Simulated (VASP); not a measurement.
# Rb2SnF6 (P-3m1) in VASP: relaxation of cell and atoms with PBE

Aim: the relaxation of cell and atoms of Rb2SnF6 with PBE.

Everything below comes from runs of VASP 6.6.1. Logs are shortened: lines on timing, memory, paths and dates and some standing lists are left out, and cuts for length are marked.

## (1) The crystal as given

It takes space group P-3m1 (No. 164, trigonal). The conventional cell has a = 6.031 Å, b = 6.031 Å, c = 4.786 Å, α = 90.00°, β = 90.00°, γ = 120.00°. Rb (site symmetry 3m) is surrounded by 12 F at 2.90 to 3.12 Å. Sn (site symmetry -3m) is surrounded by 6 F at 1.98 Å. F (site symmetry m) is surrounded by 1 Sn at 1.98 Å.

The cell comes from a database or a generator and needn't be the stable form of this composition.

## (2) Relaxation of cell and atoms, PBE

Input file INCAR:

```
ALGO = Normal ; EDIFF = 1E-6
EDIFFG = -0.04 ; ENCUT = 600
GGA = PE ; IBRION = 2
ISIF = 3 ; ISMEAR = 0
LASPH = T ; LCHARG = F
LREAL = F ; LWAVE = F
NELM = 100 ; NSW = 60
PREC = Accurate ; SIGMA = 0.1
```

Input file KPOINTS:

```
k-points
0
Gamma
  3 3 4
```

Input file POSCAR:

```
Rb2SnF6
1.0
    6.0307760000      0.0000000000      0.0000000000
   -3.0153880000      5.2228050000      0.0000000000
    0.0000000000      0.0000000000      4.7861970000
Rb Sn F
2 1 6
Direct
    0.3333330000      0.6666670000      0.3020430000
    0.6666670000      0.3333330000      0.6979570000
    0.0000000000      0.0000000000      0.0000000000
    0.8414370000      0.1585630000      0.2278520000
    0.1585630000      0.8414370000      0.7721480000
    0.8414370000      0.6828750000      0.2278520000
    0.1585630000      0.3171250000      0.7721480000
    0.3171250000      0.1585630000      0.2278520000
    0.6828750000      0.8414370000      0.7721480000
```

Potentials or basis: VASP PAW PBE potentials, release 64 (Rb_sv, Sn_d, F).

Command:

```sh
$ cat potpaw_PBE.64/Rb_sv/POTCAR potpaw_PBE.64/Sn_d/POTCAR potpaw_PBE.64/F/POTCAR > POTCAR
$ mpirun -np 1 vasp_std > vasp.out
```

OUTCAR:

```text
EDIFF = 1E-6
   EDIFFG = -0.04
   ENCUT = 600
   GGA = PE
   IBRION = 2
   ISIF = 3
   ISMEAR = 0
   LASPH = T
   LREAL = F
   NELM = 100
   NSW = 60
   PREC = Accurate

 ion  position               nearest neighbor table
   1  0.333  0.667  0.302-   5 2.90   7 2.90   9 2.90   8 3.04   4 3.04   4 3.04   8 3.04   6 3.04
                             6 3.04   5 3.12   7 3.12   9 3.12   3 3.77   3 3.77   3 3.77   2 3.96
   2  0.667  0.333  0.698-   4 2.90   6 2.90   8 2.90   9 3.04   5 3.04   5 3.04   9 3.04   7 3.04
                             7 3.04   4 3.12   6 3.12   8 3.12   3 3.77   3 3.77   3 3.77   1 3.96
   3  0.000  0.000  0.000-   6 1.98   7 1.98   8 1.98   9 1.98   4 1.98   5 1.98   1 3.77   2 3.77
                             1 3.77   2 3.77   2 3.77   1 3.77
   4  0.841  0.159  0.228-   3 1.98   2 2.90   1 3.04   1 3.04   2 3.12
   5  0.159  0.841  0.772-   3 1.98   1 2.90   2 3.04   2 3.04   1 3.12
   6  0.841  0.683  0.228-   3 1.98   2 2.90   1 3.04   1 3.04   2 3.12
   7  0.159  0.317  0.772-   3 1.98   1 2.90   2 3.04   2 3.04   1 3.12
   8  0.317  0.159  0.228-   3 1.98   2 2.90   1 3.04   1 3.04   2 3.12
   9  0.683  0.841  0.772-   3 1.98   1 2.90   2 3.04   2 3.04   1 3.12

  LATTYP: Found a hexagonal cell.
 ALAT       =     6.0307760000
 C/A-ratio  =     0.7936287138

  Lattice vectors:

 A1 = (   6.0307760000,   0.0000000000,   0.0000000000)
 A2 = (  -3.0153880000,   5.2228050000,   0.0000000000)
 A3 = (   0.0000000000,   0.0000000000,   4.7861970000)

Analysis of symmetry for initial positions (statically):
=====================================================================
 Subroutine PRICEL returns:
 Original cell was already a primitive cell.

 Routine SETGRP: Setting up the symmetry group for a
 hexagonal supercell.

 Subroutine GETGRP returns: Found 12 space group operations
 (whereof 12 operations were pure point group operations)
 out of a pool of 24 trial point group operations.

The static configuration has the point symmetry D_3d.

Analysis of symmetry for dynamics (positions and initial velocities):
=====================================================================
 Subroutine PRICEL returns:
 Original cell was already a primitive cell.

 Routine SETGRP: Setting up the symmetry group for a
 hexagonal supercell.

 Subroutine GETGRP returns: Found 12 space group operations
 (whereof 12 operations were pure point group operations)
 out of a pool of 24 trial point group operations.

The dynamic configuration has the point symmetry D_3d.

 Subroutine INISYM returns: Found 12 space group operations
 (whereof 12 operations are pure point group operations),
 and found     1 'primitive' translations

[... 89 lines left out ...]
   LSORBIT =      F    spin-orbit coupling
   LASPH  =      T    aspherical Exc in radial PAW
   ENCUT  =  600.0 eV  44.10 Ry    6.64 a.u.  12.04 12.04  9.56*2*pi/ulx,y,z
   NELM   =    100;   NELMIN=  2; NELMDL= -5     # of ELM steps
   EDIFF  = 0.1E-05   stopping-criterion for ELM
   LREAL  =      F    real-space projection
   EDIFFG = -.4E-01   stopping-criterion for IOM
   NSW    =     60    number of steps for IOM
   IBRION =      2    ionic relax: 0-MD 1-quasi-New 2-CG
   NFREE  =      1    steps in history (QN), initial steepest desc. (CG)
   ISIF   =      3    stress and relaxation
   ISYM   =      2    0-nonsym 1-usesym 2-fastsym
   POTIM  = 0.5000    time-step for ionic-motion
   TEBEG  =    0.0;   TEEND  =   0.0 temperature during run
   PSTRESS=    0.0 pullay stress
   NELECT =      74.0000    total number of electrons
   NUPDOWN=      -1.0000    fix difference up-down
   EMIN   =  10.00;   EMAX   =-10.00  energy-range for DOS
   EFERMI =   0.00;   METHOD = LEGACY
   ISMEAR =     0;   SIGMA  =   0.10  broadening in eV -4-tet -1-fermi 0-gaus
   EFERMI_NEDOS =   21; number of points for ismear=-14 and -15
   IALGO  =     38    algorithm
   IMIX   =      4    mixing-type and parameters
     AMIX     =   0.40;   BMIX     =  1.00
     AMIX_MAG =   1.60;   BMIX_MAG =  1.00
  volume/ion in A,a.u.               =      16.75       113.04
  Fermi-wavevector in a.u.,A,eV,Ry     =   1.291406  2.440404 22.690845  1.667730
  Thomas-Fermi vector in A             =   2.423178
   LORBIT       =      0    0 simple, 1 ext, 2 COOP (PROOUT), +10 PAW based schemes
   GGA     = PE    functional components
   LHFCALC =     F    Hartree Fock is set to
   AEXX    =    0.0000 exact exchange contribution
   IVDW    =     0    specifies the selected vdW correction
   LEPSILON=     F    determine dielectric tensor
   LRPA    =     F    only Hartree local field effects (RPA)
 conjugate gradient relaxation of ions
 non-spin polarized calculation
 Gauss-broadening in eV      SIGMA  =   0.10
  energy-cutoff  :      600.00
  volume of cell :      150.75
 maximum number of plane-waves:      5064
   NGX = 25   NGY = 25   NGZ = 19

--------------------------------------- Ionic step        1  -------------------------------------------

 number of electron      73.9999999 magnetization

 Free energy of the ion-electron system (eV)
  ---------------------------------------------------
  ext. energy  EPLUGINS =         0.00000000
  ---------------------------------------------------
  free energy    TOTEN  =       -41.09987707 eV

  energy without entropy =      -41.09987707  energy(sigma->0) =      -41.09987707

------------------------ aborting loop because EDIFF is reached ----------------------------------------

  FORCE on cell =-STRESS in cart. coord.  units (eV):
  Direction    XX          YY          ZZ          XY          YZ          ZX
  --------------------------------------------------------------------------------------
  -------------------------------------------------------------------------------------
  Total        3.5884135      3.5884132      3.2673568     -0.0000000     -0.0000000      0.0000000
  in kB       38.1369086     38.1369054     34.7247846     -0.0000000     -0.0000000      0.0000000
  external PRESSURE =      36.9995329 kB  Pullay stress =       0.0000000 kB
[... 159 lines left out ...]
--------------------------------------- Ionic step        5  -------------------------------------------

 number of electron      73.9999952 magnetization

 Free energy of the ion-electron system (eV)
  ---------------------------------------------------
  ext. energy  EPLUGINS =         0.00000000
  ---------------------------------------------------
  free energy    TOTEN  =       -41.20707341 eV

  energy without entropy =      -41.20707341  energy(sigma->0) =      -41.20707341

 E-fermi :  -1.8581     XC(G=0):  -8.6644

 val. band max:       -2.3904249311   @ k =   0.0000   0.3333   0.2500
 cond. band min:       2.7933301838   @ k =   0.0000   0.0000   0.0000
 fundamental gap:      5.1837551149
 Fermi energy:        -1.8581304412

 k-point     1 :       0.0000    0.0000    0.0000
  band No.  band energies     occupation
      1     -24.6437      2.00000
      2     -24.5751      2.00000
      3     -22.8363      2.00000
      4     -22.8362      2.00000
      5     -22.4763      2.00000
      6     -22.0203      2.00000
[... 495 lines left out ...]
  FREE ENERGIE OF THE ION-ELECTRON SYSTEM (eV)
  ---------------------------------------------------
  free  energy   TOTEN  =       -41.2070734139 eV

  energy  without entropy=      -41.2070734139  energy(sigma->0) =      -41.20707341

 reached required accuracy - stopping structural energy minimisation
```

OSZICAR:

```text
N       E                     dE             d eps       ncg     rms          rms(c)
[... 49 lines left out ...]
DAV:   2    -0.412888742000E+02    0.60289E+00   -0.24664E+00  1012   0.910E+00    0.174E+00
DAV:   3    -0.412179974688E+02    0.70877E-01   -0.20891E-01  1332   0.526E+00    0.563E-01
DAV:   4    -0.412073496461E+02    0.10648E-01   -0.46704E-02  1288   0.322E+00    0.241E-01
DAV:   5    -0.412072422052E+02    0.10744E-03   -0.90561E-03  1140   0.615E-01    0.955E-02
DAV:   6    -0.412071312840E+02    0.11092E-03   -0.43791E-04  1172   0.129E-01    0.579E-02
DAV:   7    -0.412070728017E+02    0.58482E-04   -0.16735E-04  1152   0.979E-02    0.243E-02
DAV:   8    -0.412070727524E+02    0.49264E-07   -0.18045E-05  1356   0.419E-02    0.102E-02
DAV:   9    -0.412070734139E+02   -0.66143E-06   -0.40953E-06  1068   0.139E-02
   5 F= -.41207073E+02 E0= -.41207073E+02  d E =-.372637E-01
```

CONTCAR:

```text
Rb2SnF6
   1.00000000000000
     6.1886673688186953   -0.0000000000000000   -0.0000000000000000
    -3.0943336844093476    5.3595429189487973    0.0000000000000000
    -0.0000000000000000    0.0000000000000000    4.9043368327886316
  Rb              Sn              F
     2     1     6
Direct
     0.3333330000000032    0.6666669999999968    0.3010232744951742
     0.6666669999999968    0.3333330000000032    0.6989767255048258
     1.0000000000000000    0.0000000000000000    0.0000000000000000
     0.8430315441165164    0.1569684558817933    0.2243636599524662
     0.1569684558834837    0.8430315441182067    0.7756363400475338
     0.8430315441182067    0.6860640882364181    0.2243636599524662
     0.1569684558817933    0.3139359117635820    0.7756363400475338
     0.3139359117652724    0.1569684558817933    0.2243636599524662
     0.6860640882347276    0.8430315441182067    0.7756363400475338

  0.00000000E+00  0.00000000E+00  0.00000000E+00
  0.00000000E+00  0.00000000E+00  0.00000000E+00
  0.00000000E+00  0.00000000E+00  0.00000000E+00
  0.00000000E+00  0.00000000E+00  0.00000000E+00
  0.00000000E+00  0.00000000E+00  0.00000000E+00
  0.00000000E+00  0.00000000E+00  0.00000000E+00
  0.00000000E+00  0.00000000E+00  0.00000000E+00
  0.00000000E+00  0.00000000E+00  0.00000000E+00
  0.00000000E+00  0.00000000E+00  0.00000000E+00
```

It took 4.3 min on 1 thread of Intel Xeon Platinum 8488C (Sapphire Rapids), shared host; peak memory 0.34 GiB.

What came out:

```
Free energy                            : -41.2071 eV
Relaxed volume                         : 18.07 Å³/atom
Relaxed cell                           : a = 6.189 Å, b = 6.189 Å, c = 4.904 Å, α = 90.00°, β = 90.00°, γ = 120.00°
Space group after relaxing (to 0.05 Å) : P-3m1 (No. 164)
Energy gained by relaxing              : 11.9 meV/atom
Ionic steps                            : 5
Pressure after relaxing                : 0.1 GPa
Largest force after relaxing           : 0.021 eV/Å
Band gap on the k mesh                 : 5.18 eV, indirect (least direct gap 5.19 eV)
```

Forces in eV/Å, atoms in the order of the input:
```
Rb   0.000  0.000  0.006
Rb   0.000  0.000 -0.006
Sn   0.000  0.000  0.000
F    0.017 -0.010 -0.007
F   -0.017  0.010  0.007
F    0.000  0.020 -0.007
F    0.000 -0.020  0.007
F   -0.017 -0.010 -0.007
F    0.017  0.010  0.007
```

The path:
| step | energy change (eV) | largest force (eV/Å) | pressure (GPa) | volume (Å³) |
| --- | --- | --- | --- | --- |
| 1 | 0.0000 | 0.3900 | 3.70 | 150.75 |
| 2 | -0.0420 | 0.5752 | -1.33 | 159.35 |
| 3 | -0.0699 | 0.2286 | 0.47 | 155.89 |
| 4 | -0.0849 | 0.1757 | 0.34 | 157.57 |
| 5 | -0.1072 | 0.0212 | 0.09 | 162.67 |

Final structure:
```cif
data_structure
_symmetry_space_group_name_H-M 'P 1'
_symmetry_Int_Tables_number 1
_cell_length_a 6.1887
_cell_length_b 6.1887
_cell_length_c 4.9043
_cell_angle_alpha 90.000
_cell_angle_beta 90.000
_cell_angle_gamma 120.000
_cell_volume 162.67
loop_
_atom_site_label
_atom_site_type_symbol
_atom_site_fract_x
_atom_site_fract_y
_atom_site_fract_z
_atom_site_occupancy
Rb1 Rb 0.33333 0.66667 0.30102 1
Rb2 Rb 0.66667 0.33333 0.69898 1
Sn1 Sn 0.00000 0.00000 0.00000 1
F1 F 0.84303 0.15697 0.22436 1
F2 F 0.15697 0.84303 0.77564 1
F3 F 0.84303 0.68606 0.22436 1
F4 F 0.15697 0.31394 0.77564 1
F5 F 0.31394 0.15697 0.22436 1
F6 F 0.68606 0.84303 0.77564 1
```

Levels at points of the mesh, in eV from the valence-band top:
```tsv
k point	band 34	band 35	band 36	band 37	band 38	band 39	band 40	band 41
(0.00, 0.00, 0.00)	-0.18	-0.03	-0.03	-0.01	5.18	9.58	9.62	10.18
(0.00, 0.00, 0.50)	-0.27	-0.13	-0.02	-0.02	6.03	8.77	9.63	9.63
```

Caveat: spin-orbit coupling is left out, which moves the levels of the heavy elements; an odd mesh through Γ misses points on the zone boundary, where band edges often lie.
